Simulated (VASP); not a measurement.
# GaPt3 (I4/mcm) in VASP: single point with PBE+D3(BJ)

Aim: the single point of GaPt3 with PBE+D3(BJ).

Program: VASP 6.6.1. These are calculated values, not measurements. Logs are shortened: lines on timing, memory, paths and dates and some standing lists are left out, and cuts for length are marked.

## 1. Starting point

It takes space group I4/mcm (No. 140, tetragonal). Conventional cell: a = 5.484 Å, b = 5.484 Å, c = 7.906 Å, α = 90.00°, β = 90.00°, γ = 90.00°. Ga (site symmetry -42m) has 8 Pt at 2.56 to 2.74 Å as nearest neighbours. Pt (site symmetry m2m) is surrounded by 2 Ga at 2.56 Å and 8 Pt at 2.78 to 2.79 Å. Around Pt (site symmetry 422) lie 4 Ga at 2.74 Å and 8 Pt at 2.79 Å.

The cell comes from a database or a generator and needn't be the stable form of this composition.

## 2. Single point, PBE+D3(BJ)

File INCAR:

```
SYSTEM = GaPt3
  PREC = Accurate
  ENCUT = 520
  EDIFF = 1E-6
  ISMEAR = 0
  SIGMA = 0.1
  LREAL = .FALSE.
  LASPH = .TRUE.
  NELM = 100
  ALGO = Fast
  ISIF = 2
  LWAVE = .FALSE.
  LCHARG = .FALSE.
  GGA = PE
  IVDW = 12
  NBANDS = 53
```

File KPOINTS:

```
Automatic mesh
0
G
  8 8 8
  0 0 0
```

File POSCAR:

```
GaPt3
1.0
    0.0000000000      3.8775755864      3.9527723341
    3.8774078683      0.0000000000      3.9527723341
    3.8774078683      3.8775755864      0.0000000000
Ga Pt
2 6
Direct
    0.7500062950      0.7500062950      0.2499937050
    0.2499937050      0.2499937050      0.7500062950
    0.7892354602      0.2107645398      0.7892354602
    0.2892400556      0.7107599444      0.7107599444
    0.7107599444      0.2892400556      0.2892400556
    0.2107645398      0.7892354602      0.2107645398
    0.2500000000      0.2500000000      0.2500000000
    0.7500000000      0.7500000000      0.7500000000
```

Potentials or basis: VASP PAW PBE potentials, release 64 (Ga_d, Pt).

The run is started by

```
$ cat potpaw_PBE.64/Ga_d/POTCAR potpaw_PBE.64/Pt/POTCAR > POTCAR
$ mpirun -np 1 vasp_std > vasp.out
```

OUTCAR:

```text
SYSTEM = GaPt3
   PREC = Accurate
   ENCUT = 520
   EDIFF = 1E-6
   ISMEAR = 0
   LREAL = .FALSE.
   LASPH = .TRUE.
   NELM = 100
   ISIF = 2
   GGA = PE
   IVDW = 12
 IVDW          = 12

 ion  position               nearest neighbor table
   1  0.750  0.750  0.250-   3 2.56   6 2.56   5 2.56   4 2.56   8 2.74   8 2.74   7 2.74   7 2.74
                             4 2.99   5 2.99   6 2.99   3 2.99
   2  0.250  0.250  0.750-   3 2.56   6 2.56   5 2.56   4 2.56   8 2.74   8 2.74   7 2.74   7 2.74
                             4 2.99   5 2.99   3 2.99   6 2.99
   3  0.789  0.211  0.789-   1 2.56   2 2.56   4 2.78   5 2.78   4 2.78   5 2.78   8 2.79   8 2.79
                             7 2.79   7 2.79   2 2.99   1 2.99   6 3.27
   4  0.289  0.711  0.711-   1 2.56   2 2.56   3 2.78   6 2.78   6 2.78   3 2.78   7 2.79   8 2.79
                             7 2.79   8 2.79   1 2.99   2 2.99   5 3.27
   5  0.711  0.289  0.289-   1 2.56   2 2.56   3 2.78   6 2.78   6 2.78   3 2.78   7 2.79   7 2.79
                             8 2.79   8 2.79   1 2.99   2 2.99   4 3.27
   6  0.211  0.789  0.211-   1 2.56   2 2.56   4 2.78   5 2.78   4 2.78   5 2.78   7 2.79   8 2.79
                             7 2.79   8 2.79   1 2.99   2 2.99   3 3.27
   7  0.250  0.250  0.250-   1 2.74   1 2.74   2 2.74   2 2.74   3 2.79   3 2.79   6 2.79   6 2.79
                             5 2.79   4 2.79   4 2.79   5 2.79
   8  0.750  0.750  0.750-   1 2.74   1 2.74   2 2.74   2 2.74   3 2.79   3 2.79   6 2.79   6 2.79
                             5 2.79   4 2.79   5 2.79   4 2.79

  LATTYP: Found a face centered orthorhombic cell.
 ALAT       =     7.7548157366
 B/A-ratio  =     1.0000432552
 C/A-ratio  =     1.0194368166

  Lattice vectors:

 A1 = (   0.0000000000,   3.8775755864,   3.9527723341)
 A2 = (   3.8774078683,   0.0000000000,   3.9527723341)
 A3 = (   3.8774078683,   3.8775755864,   0.0000000000)

Analysis of symmetry for initial positions (statically):
=====================================================================
 Subroutine PRICEL returns:
 Original cell was already a primitive cell.

 Routine SETGRP: Setting up the symmetry group for a
 face centered orthorhombic supercell.

 Subroutine GETGRP returns: Found  8 space group operations
 (whereof  8 operations were pure point group operations)
 out of a pool of  8 trial point group operations.

The static configuration has the point symmetry D_2h.

Analysis of symmetry for dynamics (positions and initial velocities):
=====================================================================
 Subroutine PRICEL returns:
 Original cell was already a primitive cell.

 Routine SETGRP: Setting up the symmetry group for a
 face centered orthorhombic supercell.

 Subroutine GETGRP returns: Found  8 space group operations
 (whereof  8 operations were pure point group operations)
 out of a pool of  8 trial point group operations.

The dynamic configuration has the point symmetry D_2h.

 Subroutine INISYM returns: Found  8 space group operations
 (whereof  8 operations are pure point group operations),
 and found     1 'primitive' translations

----------------------------------------------------------------------------------------

                                     Primitive cell

  volume of cell :     118.8594

  direct lattice vectors                    reciprocal lattice vectors
     0.000000000  3.877575586  3.952772334    -0.128952129  0.128946551  0.126493498
     3.877407868  0.000000000  3.952772334     0.128952129 -0.128946551  0.126493498
     3.877407868  3.877575586  0.000000000     0.128952129  0.128946551 -0.126493498

  length of vectors
     5.537147420  5.537029971  5.483601390     0.221937986  0.221937986  0.221937986

  position of ions in fractional coordinates (direct lattice)
     0.750006295  0.750006295  0.249993705
     0.249993705  0.249993705  0.750006295
     0.789235460  0.210764540  0.789235460
     0.289240056  0.710759944  0.710759944
     0.710759944  0.289240056  0.289240056
     0.210764540  0.789235460  0.210764540
     0.250000000  0.250000000  0.250000000
     0.750000000  0.750000000  0.750000000

  ion indices of the primitive-cell ions
   primitive index   ion index
                 1           1
                 2           2
                 3           3
                 4           4
                 5           5
                 6           6
                 7           7
                 8           8

----------------------------------------------------------------------------------------

 KPOINTS: Automatic mesh

Automatic generation of k-mesh.
 Grid dimensions read from file:
 generate k-points for:    8    8    8

 Generating k-lattice:

  Cartesian coordinates                     Fractional coordinates (reciprocal lattice)
    -0.016119016  0.016118319  0.015811687     0.125000000  0.000000000  0.000000000
     0.016119016 -0.016118319  0.015811687     0.000000000  0.125000000  0.000000000
     0.016119016  0.016118319 -0.015811687     0.000000000  0.000000000  0.125000000

  Length of vectors
     0.027742248  0.027742248  0.027742248

  Shift w.r.t. Gamma in fractional coordinates (k-lattice)
     0.000000000  0.000000000  0.000000000

 Subroutine IBZKPT returns following result:
 ===========================================

 Found     95 irreducible k-points:

 Following reciprocal coordinates:
            Coordinates               Weight
  0.000000  0.000000  0.000000      1.000000
  0.125000 -0.000000  0.000000      8.000000
  0.250000 -0.000000  0.000000      8.000000
  0.375000 -0.000000 -0.000000      8.000000
  0.500000 -0.000000  0.000000      4.000000
  0.125000  0.125000  0.000000      2.000000
[... 16 lines left out ...]
  0.250000 -0.000000  0.125000      8.000000
  0.375000  0.000000  0.125000      8.000000
 [... further k-points ...]
   k-points           NKPTS =     95   k-points in BZ     NKDIM =     95   number of bands    NBANDS=     53
   number of dos      NEDOS =    301   number of ions     NIONS =      8
   total plane-waves  NPLWV =  74088
   dimension x,y,z NGX =    42 NGY =   42 NGZ =   42
   dimension x,y,z NGXF=    84 NGYF=   84 NGZF=   84
   ions per type =               2   6
   NGX,Y,Z   is equivalent  to a cutoff of  12.61, 12.61, 12.73 a.u.
   NGXF,Y,Z  is equivalent  to a cutoff of  25.22, 25.22, 25.47 a.u.
 SYSTEM =  GaPt3
   PREC   = accura    normal or accurate (medium, high low for compatibility)
   ISTART =      0    job   : 0-new  1-cont  2-samecut
   ICHARG =      2    charge: 1-file 2-atom 10-const
   ISPIN  =      1    spin polarized calculation?
   LNONCOLLINEAR =      F non collinear calculations
   LSORBIT =      F    spin-orbit coupling
   LASPH  =      T    aspherical Exc in radial PAW
   ENCUT  =  520.0 eV  38.22 Ry    6.18 a.u.  10.30 10.30 10.20*2*pi/ulx,y,z
   NELM   =    100;   NELMIN=  2; NELMDL= -5     # of ELM steps
   EDIFF  = 0.1E-05   stopping-criterion for ELM
   LREAL  =      F    real-space projection
   EDIFFG = 0.1E-04   stopping-criterion for IOM
   NSW    =      0    number of steps for IOM
   IBRION =     -1    ionic relax: 0-MD 1-quasi-New 2-CG
   NFREE  =      0    steps in history (QN), initial steepest desc. (CG)
   ISIF   =      2    stress and relaxation
   ISYM   =      2    0-nonsym 1-usesym 2-fastsym
   POTIM  = 0.5000    time-step for ionic-motion
   TEBEG  =    0.0;   TEEND  =   0.0 temperature during run
   PSTRESS=    0.0 pullay stress
   NELECT =      86.0000    total number of electrons
   NUPDOWN=      -1.0000    fix difference up-down
   EMIN   =  10.00;   EMAX   =-10.00  energy-range for DOS
   EFERMI =   0.00;   METHOD = LEGACY
   ISMEAR =     0;   SIGMA  =   0.10  broadening in eV -4-tet -1-fermi 0-gaus
   EFERMI_NEDOS =   21; number of points for ismear=-14 and -15
   IALGO  =     68    algorithm
   IMIX   =      4    mixing-type and parameters
     AMIX     =   0.40;   BMIX     =  1.00
     AMIX_MAG =   1.60;   BMIX_MAG =  1.00
  volume/ion in A,a.u.               =      14.86       100.26
  Fermi-wavevector in a.u.,A,eV,Ry     =   1.469704  2.777337 29.388979  2.160029
  Thomas-Fermi vector in A             =   2.585049
   LORBIT       =      0    0 simple, 1 ext, 2 COOP (PROOUT), +10 PAW based schemes
   GGA     = PE    functional components
   LHFCALC =     F    Hartree Fock is set to
   AEXX    =    0.0000 exact exchange contribution
   IVDW    =    12    specifies the selected vdW correction
   LEPSILON=     F    determine dielectric tensor
   LRPA    =     F    only Hartree local field effects (RPA)
 non-spin polarized calculation
 RMM-DIIS sequential band-by-band and
 Gauss-broadening in eV      SIGMA  =   0.10
  energy-cutoff  :      520.00
  volume of cell :      118.86
 maximum number of plane-waves:      3226
 NGX is ok and might be reduce to    42
   NGX = 21   NGY = 21   NGZ = 21

 number of electron      86.0000027 magnetization

 Free energy of the ion-electron system (eV)
  ---------------------------------------------------
  ext. energy  EPLUGINS =         0.00000000
  ---------------------------------------------------
  free energy    TOTEN  =       -45.86286768 eV

  energy without entropy =      -45.84449873  energy(sigma->0) =      -45.85368321

 E-fermi :  10.4013     XC(G=0): -13.2502

 val. band max:       10.3787976753   @ k =   0.5000   0.2500   0.0000
 cond. band min:      10.4152701028   @ k =  -0.2500   0.2500   0.1250
 fundamental gap:      0.0364724275
 Fermi energy:        10.4013009936

 k-point     1 :       0.0000    0.0000    0.0000
  band No.  band energies     occupation
      1      -4.3591      2.00000
      2      -4.3536      2.00000
      3      -4.3495      2.00000
      4      -4.3495      2.00000
      5      -4.3467      2.00000
      6      -4.3339      2.00000
[... 45 lines left out ...]
     52      15.0742      0.00000
     53      15.0744      0.00000

 k-point     2 :       0.1250   -0.0000    0.0000
  band No.  band energies     occupation
      1      -4.3549      2.00000
      2      -4.3490      2.00000
      3      -4.3472      2.00000
      4      -4.3454      2.00000
      5      -4.3414      2.00000
      6      -4.3315      2.00000
[... 45 lines left out ...]
     52      15.2255      0.00000
     53      15.8596      0.00000

 k-point     3 :       0.2500   -0.0000    0.0000
  band No.  band energies     occupation
      1      -4.3449      2.00000
      2      -4.3394      2.00000
      3      -4.3379      2.00000
      4      -4.3352      2.00000
      5      -4.3332      2.00000
      6      -4.3236      2.00000
[... 45 lines left out ...]
     52      16.2937      0.00000
     53      17.6936      0.00000
[... 1065 lines left out ...]
 k-point    23 :       0.2500   -0.0000    0.1250
  band No.  band energies     occupation
      1      -4.3441      2.00000
      2      -4.3422      2.00000
      3      -4.3384      2.00000
      4      -4.3368      2.00000
      5      -4.3293      2.00000
      6      -4.3231      2.00000
[... 45 lines left out ...]
     52      15.6374      0.00000
     53      17.4201      0.00000

 k-point    24 :       0.3750    0.0000    0.1250
  band No.  band energies     occupation
      1      -4.3358      2.00000
      2      -4.3318      2.00000
      3      -4.3296      2.00000
      4      -4.3258      2.00000
      5      -4.3230      2.00000
      6      -4.3173      2.00000
[... 45 lines left out ...]
     52      16.3209      0.00000
     53      17.4596      0.00000

 [... further k-points ...]

------------------------ aborting loop because EDIFF is reached ----------------------------------------

 Edisp (eV)   -5.41004

 E8    (eV) :    -2.4919

  FORCE on cell =-STRESS in cart. coord.  units (eV):
  Direction    XX          YY          ZZ          XY          YZ          ZX
  --------------------------------------------------------------------------------------
  -------------------------------------------------------------------------------------
  Total      -0.09059    -0.09306     0.02381     0.00000     0.00000     0.00000
  in kB      -1.22112    -1.25438     0.32102     0.00000     0.00000     0.00000
  external pressure =       -0.72 kB  Pullay stress =        0.00 kB

 VOLUME and BASIS-vectors are now :
 -----------------------------------------------------------------------------
  energy-cutoff  :      520.00
  volume of cell :      118.86
      direct lattice vectors                 reciprocal lattice vectors
     0.000000000  3.877575586  3.952772334    -0.128952129  0.128946551  0.126493498
     3.877407868  0.000000000  3.952772334     0.128952129 -0.128946551  0.126493498
     3.877407868  3.877575586  0.000000000     0.128952129  0.128946551 -0.126493498

 POSITION                                       TOTAL-FORCE (eV/Angst)
 -----------------------------------------------------------------------------------
      3.87741      3.87758      5.92921         0.000000      0.000000     -0.000015
      3.87741      3.87758      1.97634         0.000000      0.000000      0.000015
      3.87741      6.12064      3.95277         0.000000     -0.023360      0.000000
      5.51181      3.87758      3.95277         0.023373      0.000000      0.000000
      2.24300      3.87758      3.95277        -0.023373      0.000000      0.000000
      3.87741      1.63451      3.95277         0.000000      0.023360      0.000000
      1.93870      1.93879      1.97639        -0.000000      0.000000      0.000000
      5.81611      5.81636      5.92916         0.000000      0.000000      0.000000
 -----------------------------------------------------------------------------------
    total drift:                                0.000000      0.000000      0.000000

  FREE ENERGIE OF THE ION-ELECTRON SYSTEM (eV)
  ---------------------------------------------------
  free  energy   TOTEN  =       -51.2729099122 eV

  energy  without entropy=      -51.2545409697  energy(sigma->0) =      -51.26372544
```

It took 10 min on 1 thread of AMD EPYC 9R45 (Zen 5), shared host; peak memory 0.55 GiB.

Results:

| Quantity | Value |
| --- | --- |
| Free energy | -51.2729 eV |
| Pressure | -0.1 GPa |
| Largest force | 0.023 eV/Å |
| Band gap on the k mesh | none (metal or under the smearing width) |
| Dispersion energy per atom | -0.676 eV |

Forces on the atoms (eV/Å):
```
Ga   0.000  0.000  0.000
Ga   0.000  0.000  0.000
Pt   0.000 -0.023  0.000
Pt   0.023  0.000  0.000
Pt  -0.023  0.000  0.000
Pt   0.000  0.023  0.000
Pt   0.000  0.000  0.000
Pt   0.000  0.000  0.000
```

Stress tensor (GPa, compression positive):
```
-0.12  0.00  0.00
 0.00 -0.13  0.00
 0.00  0.00  0.03
```

Levels at points of the mesh, in eV from the Fermi level:
| k point | band 41 | band 42 | band 43 | band 44 | band 45 | band 46 |
| --- | --- | --- | --- | --- | --- | --- |
| (0.00, 0.00, 0.00) | -0.30 | -0.18 | 0.18 | 0.59 | 0.59 | 1.30 |
| (0.50, 0.00, 0.00) | -0.32 | -0.32 | 0.61 | 0.61 | 1.68 | 1.68 |
| (0.50, 0.50, 0.00) | -1.81 | -1.21 | -0.39 | 0.50 | 1.64 | 1.64 |
| (0.50, 0.00, 0.50) | -0.86 | -0.83 | -0.73 | 0.51 | 1.42 | 1.51 |
| (0.00, 0.50, 0.50) | -0.86 | -0.83 | -0.73 | 0.51 | 1.41 | 1.51 |

Caveat: pairwise dispersion overbinds metals, which lowers pressure and volume.
